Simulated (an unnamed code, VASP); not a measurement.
**PrBi in two plane-wave programs**

One calculation is typed for both programs; each brings its own data sets and cutoff. How far apart do they land?

Method: plane waves, with VASP 6.6.1 beside it; relaxation of cell and atoms at PBEsol, in the unnamed code.

The database entry behind the starting cell differs from later determinations by our own check (0.1 to 0.3 % short, probably kX units), so it need not match the best structure at ambient conditions.

In doubt: a part-filled 4f shell, where there is one, can sit in one of many states, so energies may not be the lowest and differences between runs may mislead; derivatives with an open 4f shell can jump between states, which bears on forces and vibrations.

## (1) The structure

The structure is cubic, space group Fm-3m (No. 225). The conventional cell has a = 6.448 Å, b = 6.448 Å, c = 6.448 Å, α = 90.00°, β = 90.00°, γ = 90.00°. Bi has 6 Pr at 3.22 Å nearest. Nearest to Pr lie 6 Bi at 3.22 Å. Farther neighbours are not listed.

## (2) VASP: relaxation of cell and atoms, PBEsol

The relaxed volume is the usual yardstick between codes: its relative difference is about their pressure difference at one cell divided by the bulk modulus.

Lines of VASP's logs that name or quote its potential files are left out.

Input file INCAR:

```
SYSTEM = PrBi
PREC = Accurate
ENCUT = 450
EDIFF = 1E-06
NELM = 150
ISMEAR = 1
SIGMA = 0.15
LREAL = .FALSE.
ALGO = Normal
GGA = PS
NBANDS = 21
ISPIN = 2
MAGMOM = 0 2
LMAXMIX = 6
AMIX = 0.2
BMIX = 1E-04
AMIX_MAG = 0.8
BMIX_MAG = 1E-04
LORBIT = 11
LWAVE = .FALSE.
LCHARG = .FALSE.
KPAR = 2
IBRION = 2
NSW = 50
ISIF = 3
EDIFFG = -0.01
```

Input file POSCAR:

```
PrBi
1.0
    0.0000000000      3.2240000000      3.2240000000
    3.2240000000      0.0000000000      3.2240000000
    3.2240000000      3.2240000000      0.0000000000
Bi Pr
1 1
Direct
    0.5000000000      0.5000000000      0.5000000000
    0.0000000000      0.0000000000      0.0000000000
```

Input file KPOINTS:

```
Automatic mesh
0
Gamma
12 12 12
0 0 0
```

PAW data sets: Bi_d and Pr (PBE family, release 64).

Launch:

```
$ mpirun -np 2 vasp_std
```

Numbers of over 12 decimals in the logs are rounded to 6 here.

What it wrote:

```text
[banner, memory and clock lines left out]
running    2 mpi-ranks, on    1 nodes
 distrk:  each k-point on    1 cores,    2 groups
 distr:  one band on    1 cores,    1 groups

 POSCAR found type information on POSCAR BiPr
 POSCAR found :  2 types and       2 ions
|                                                                             |
|               ----> ADVICE to this user running VASP <----                  |
|                                                                             |
|     You enforced a specific xc type in the INCAR file but a different       |
|     [... a line on the potential file left out ...]
|     I HOPE YOU KNOW WHAT YOU ARE DOING!                                     |
|                                                                             |

 LDA part: xc-table for (Slater+PW92), standard interpolation
 POSCAR, INCAR and KPOINTS ok, starting setup
 FFT: planning ... GRIDC
 FFT: planning ... GRID_SOFT
 FFT: planning ... GRID
 WAVECAR not read
 entering main loop
       N       E                     dE             d eps       ncg     rms          rms(c)
DAV:   1     0.279972623962E+03    0.27997E+03   -0.11665E+04  6552   0.223E+03
DAV:   2     0.216371991468E+02   -0.25834E+03   -0.25135E+03  7899   0.427E+02
DAV:   3    -0.117306896398E+02   -0.33368E+02   -0.32251E+02  9266   0.180E+02
DAV:   4    -0.135490563560E+02   -0.18184E+01   -0.17465E+01 10907   0.378E+01
DAV:   5    -0.136599993147E+02   -0.11094E+00   -0.10687E+00 10370   0.659E+00    0.297E+01
DAV:   6    -0.165373659317E+02   -0.28774E+01   -0.70725E+01  8942   0.512E+01    0.596E+01
DAV:   7    -0.120469655203E+02    0.44904E+01   -0.32453E+01 10188   0.542E+01    0.263E+01
DAV:   8    -0.120870923021E+02   -0.40127E-01   -0.72820E-01  9797   0.470E+00    0.216E+01
DAV:   9    -0.119233052947E+02    0.16379E+00   -0.32103E-01 11138   0.607E+00    0.145E+01
DAV:  10    -0.119353355225E+02   -0.12030E-01   -0.10900E-01 11086   0.207E+00    0.103E+01
DAV:  11    -0.119418649812E+02   -0.65295E-02   -0.17917E-02 10701   0.996E-01    0.924E+00
DAV:  12    -0.119461410312E+02   -0.42760E-02   -0.57598E-03 10635   0.647E-01    0.930E+00
DAV:  13    -0.116954746343E+02    0.25067E+00   -0.22137E-01  9733   0.526E+00    0.101E+01
DAV:  14    -0.119310075223E+02   -0.23553E+00   -0.66929E-02  9219   0.216E+00    0.983E+00
[...]
DAV:  31    -0.119697902929E+02   -0.12885E-03   -0.83689E-06 10393   0.378E-02    0.913E-02
DAV:  32    -0.119700271046E+02   -0.23681E-03   -0.32498E-05  9709   0.744E-02    0.375E-02
DAV:  33    -0.119700638544E+02   -0.36750E-04   -0.59853E-06  8296   0.294E-02    0.177E-02
DAV:  34    -0.119700541320E+02    0.97224E-05   -0.11101E-06  5146   0.235E-02    0.189E-02
DAV:  35    -0.119700705970E+02   -0.16465E-04   -0.16667E-06  4906   0.228E-02    0.491E-03
DAV:  36    -0.119700693313E+02    0.12657E-05   -0.25180E-07  3722   0.108E-02    0.640E-03
DAV:  37    -0.119700713291E+02   -0.19977E-05   -0.29381E-07  3514   0.106E-02    0.277E-03
DAV:  38    -0.119700719707E+02   -0.64169E-06   -0.21309E-07  3575   0.881E-03
   1 F= -.11970072E+02 E0= -.11966163E+02  d E =-.119701E+02  mag=     2.0163
 curvature:   0.00 expect dE= 0.000E+00 dE for cont linesearch  0.000E+00
 trial: gam= 0.00000 g(F)=  0.997E-63 g(S)=  0.652E-02 ort = 0.000E+00 (trialstep = 0.100E+01)
 search vector abs. value=  0.652E-02
 bond charge predicted
       N       E                     dE             d eps       ncg     rms          rms(c)
DAV:   1    -0.122757291483E+02   -0.30566E+00   -0.41792E+00  7510   0.326E+01    0.576E+00
DAV:   2    -0.120584202412E+02    0.21731E+00   -0.16024E+00  8910   0.158E+01    0.430E+00
DAV:   3    -0.119965089460E+02    0.61911E-01   -0.23922E-01  9507   0.803E+00    0.160E+00
DAV:   4    -0.119745617427E+02    0.21947E-01   -0.81529E-02  8063   0.347E+00    0.435E-01
DAV:   5    -0.119727675782E+02    0.17942E-02   -0.11689E-02 10016   0.123E+00    0.263E-01
DAV:   6    -0.119719410858E+02    0.82649E-03   -0.14610E-03 10110   0.350E-01    0.124E-01
DAV:   7    -0.119718143932E+02    0.12669E-03   -0.32138E-04 10408   0.164E-01    0.104E-01
DAV:   8    -0.119717856970E+02    0.28696E-04   -0.13540E-04 10288   0.121E-01    0.739E-02
DAV:   9    -0.119718068203E+02   -0.21123E-04   -0.88175E-05 11794   0.647E-02    0.501E-02
DAV:  10    -0.119718301086E+02   -0.23288E-04   -0.55377E-05 11000   0.663E-02    0.257E-02
DAV:  11    -0.119718305099E+02   -0.40132E-06   -0.59835E-06  8401   0.249E-02
   2 F= -.11971831E+02 E0= -.11968555E+02  d E =-.175854E-02  mag=     2.0103
 trial-energy change:   -0.001759  1 .order   -0.001985   -0.006518    0.002548
 step:   0.6867(harm=  0.7189)  dis= 0.00000  next Energy=   -11.972237 (dE=-0.216E-02)
 bond charge predicted
       N       E                     dE             d eps       ncg     rms          rms(c)
DAV:   1    -0.120037599705E+02   -0.31930E-01   -0.43216E-01  7204   0.105E+01    0.194E+00
DAV:   2    -0.119844353621E+02    0.19325E-01   -0.16146E-01  8714   0.621E+00    0.143E+00
DAV:   3    -0.119750039221E+02    0.94314E-02   -0.23849E-02  9704   0.233E+00    0.573E-01
DAV:   4    -0.119730171699E+02    0.19868E-02   -0.13027E-02  9557   0.140E+00    0.267E-01
DAV:   5    -0.119724282604E+02    0.58891E-03   -0.11872E-03  9879   0.545E-01    0.107E-01
DAV:   6    -0.119723271655E+02    0.10109E-03   -0.16949E-04  9134   0.126E-01    0.361E-02
DAV:   7    -0.119723050920E+02    0.22073E-04   -0.75893E-05 11687   0.689E-02    0.201E-02
DAV:   8    -0.119723032773E+02    0.18147E-05   -0.15517E-05 10205   0.389E-02    0.181E-02
DAV:   9    -0.119723044687E+02   -0.11915E-05   -0.10154E-05 10887   0.250E-02    0.644E-03
DAV:  10    -0.119723043757E+02    0.93047E-07   -0.94369E-07  4280   0.994E-03
   3 F= -.11972304E+02 E0= -.11968833E+02  d E =-.223240E-02  mag=     2.0123
 curvature:  -0.35 expect dE=-0.206E-06 dE for cont linesearch -0.206E-06
 trial: gam=-0.00935 g(F)=  0.107E-58 g(S)=  0.580E-06 ort = 0.615E-04 (trialstep = 0.937E+00)
 search vector abs. value=  0.152E-09
 reached required accuracy - stopping structural energy minimisation
```

Hardware: 2 MPI ranks of AMD EPYC 9R14 (Zen 4), shared host.

OUTCAR, selected parts (step 2):

```text
ion  position               nearest neighbor table
   1  0.500  0.500  0.500-   2 3.22   2 3.22   2 3.22   2 3.22   2 3.22   2 3.22
   2  0.000  0.000  0.000-   1 3.22   1 3.22   1 3.22   1 3.22   1 3.22   1 3.22

  LATTYP: Found a face centered cubic cell.
 ALAT       =     6.4480000000

 Subroutine GETGRP returns: Found 48 space group operations
 (whereof 48 operations were pure point group operations)

The static configuration has the point symmetry O_h .

 Found     72 irreducible k-points:

   k-points           NKPTS =     72   k-points in BZ     NKDIM =     72   number of bands    NBANDS=     21

   dimension x,y,z NGX =    32 NGY =   32 NGZ =   32
   dimension x,y,z NGXF=    64 NGYF=   64 NGZF=   64

   ENCUT  =  450.0 eV  33.07 Ry    5.75 a.u.   7.89  7.89  7.89*2*pi/ulx,y,z

   NELECT =      28.0000    total number of electrons

 k-points in reciprocal lattice and weights: Automatic mesh
   0.00000000  0.00000000  0.00000000       0.001
   0.08333333  0.00000000  0.00000000       0.005
   0.16666667  0.00000000  0.00000000       0.005
   0.25000000  0.00000000  0.00000000       0.005
   0.33333333  0.00000000  0.00000000       0.005
   0.41666667  0.00000000  0.00000000       0.005
   0.50000000  0.00000000  0.00000000       0.002
   0.08333333  0.08333333  0.00000000       0.003
   0.16666667  0.08333333  0.00000000       0.014
[...]
-0.33333333  0.50000000  0.16666667       0.007
  -0.25000000  0.50000000  0.25000000       0.003

 average (electrostatic) potential at core
       1-103.3786       2 -73.3799

 E-fermi :   6.1478

 spin component 1
 k-point     1 :       0.0000    0.0000    0.0000
  band No.  band energies     occupation
    ...
      9     -11.7223      1.00000
     10      -4.5368      1.00000
     11       5.7664      1.00095
     12       5.7664      1.00095
     13       5.7664      1.00095
     14       6.1567      0.45022
     15       6.1567      0.45022
     16       6.1567      0.45020
     17       6.4243     -0.01282
     18       7.4123     -0.00000
    ...

 k-point     2 :       0.0833    0.0000    0.0000
  band No.  band energies     occupation
    ...
     11       5.5561      1.00000
     12       5.6986      1.00010
     13       5.6986      1.00010
     14       6.1449      0.51620
     15       6.1450      0.51618
     16       6.1571      0.44780
     17       6.4162     -0.01485
     18       7.0237     -0.00000
     19       7.2453     -0.00000
     20       7.2453     -0.00000
    ...

 k-point     3 :       0.1667    0.0000    0.0000
  band No.  band energies     occupation
    ...
     11       4.8865      1.00000
     12       5.4769      1.00000
     13       5.4769      1.00000
     14       6.1179      0.66506
     15       6.1179      0.66504
     16       6.1583      0.44119
     17       6.3859     -0.02367
     18       6.6655     -0.00001
     19       6.8149     -0.00000
     20       6.8149     -0.00000
    ...

 k-point     4 :       0.2500    0.0000    0.0000
  band No.  band energies     occupation
    ...
     11       4.0347      1.00000
     12       5.1381      1.00000
     13       5.1381      1.00000
     14       6.0891      0.80465
     15       6.0891      0.80464
     16       6.1599      0.43224
     17       6.3469     -0.03406
     18       6.5734     -0.00023
     19       6.5761     -0.00020
     20       6.5761     -0.00020
    ...

 k-point     5 :       0.3333    0.0000    0.0000
  band No.  band energies     occupation
    ...
     11       3.2867      1.00000
     12       4.8117      1.00000
     13       4.8117      1.00000
     14       6.0670      0.89066
     15       6.0670      0.89066
     16       6.1615      0.42313
     17       6.3294     -0.03543
     18       6.4735     -0.00443
     19       6.4735     -0.00443
     20       6.5611     -0.00034
    ...

 k-point     6 :       0.4167    0.0000    0.0000
  band No.  band energies     occupation
    ...
     11       2.7779      1.00000
     12       4.5908      1.00000
     13       4.5908      1.00000
     14       6.0536      0.93229
     15       6.0536      0.93228
     16       6.1625      0.41738
     17       6.3277     -0.03535
     18       6.4313     -0.01122
     19       6.4313     -0.01122
     20       6.5663     -0.00029
    ...

  Total       -0.0028323     -0.0028323     -0.0028323      0.0000000      0.0000000     -0.0000000
  in kB       -0.0687262     -0.0687262     -0.0687262      0.0000000      0.0000000     -0.0000000
  external PRESSURE =      -0.0687262 kB  Pullay stress =       0.0000000 kB

  energy-cutoff  :      450.00
  volume of cell :       66.03
      direct lattice vectors                 reciprocal lattice vectors
     0.000000000  3.207972671  3.207972671    -0.155861677  0.155861677  0.155861677
     3.207972671  0.000000000  3.207972671     0.155861677 -0.155861677  0.155861677
     3.207972671  3.207972671  0.000000000     0.155861677  0.155861677 -0.155861677

 POSITION                                       TOTAL-FORCE (eV/Angst)
 -----------------------------------------------------------------------------------
      3.20797      3.20797      3.20797         0.000000      0.000000     -0.000000
      0.00000      0.00000      0.00000        -0.000000     -0.000000      0.000000
 -----------------------------------------------------------------------------------
    total drift:                                0.000000     -0.000000      0.000000

  FREE ENERGIE OF THE ION-ELECTRON SYSTEM (eV)
  ---------------------------------------------------
  free  energy   TOTEN  =       -11.9723043757 eV

  energy  without entropy=      -11.9618902977  energy(sigma->0) =      -11.96883302

 reached required accuracy - stopping structural energy minimisation

 total charge
# of ion       s       p       d       f       tot
--------------------------------------------------
    1        1.434   1.732   9.884   0.000  13.051
    2        1.948   5.338   0.511   2.131   9.927
--------------------------------------------------
tot          3.382   7.070  10.395   2.131  22.978

 magnetization (x)
# of ion       s       p       d       f       tot
--------------------------------------------------
    1       -0.004  -0.073   0.004   0.000  -0.074
    2       -0.014  -0.041   0.023   1.967   1.935
--------------------------------------------------
tot         -0.019  -0.114   0.027   1.967   1.862

[... 6 further parts left out ...]
```

The cell holds one magnetic atom, so no antiferromagnetic order fits into it. Without U or exact exchange the f electrons of Pr come out too delocalised, which can shrink the cell and pin f bands at the Fermi level.

(Continued in part 2 of 2.)

[Lines on the potential files, build, host, timing and source positions are cut from VASP's logs without a mark.]

[Logs are printed without paths, hosts, clocks, repeated set-up lines and the standing remarks that a program may print on its own settings, such as how far it seeks lower states.]

[Hosts, paths, dates, database ids (printed as entryN), source tags and the programs' standing remarks are cut or masked in the printed files.]
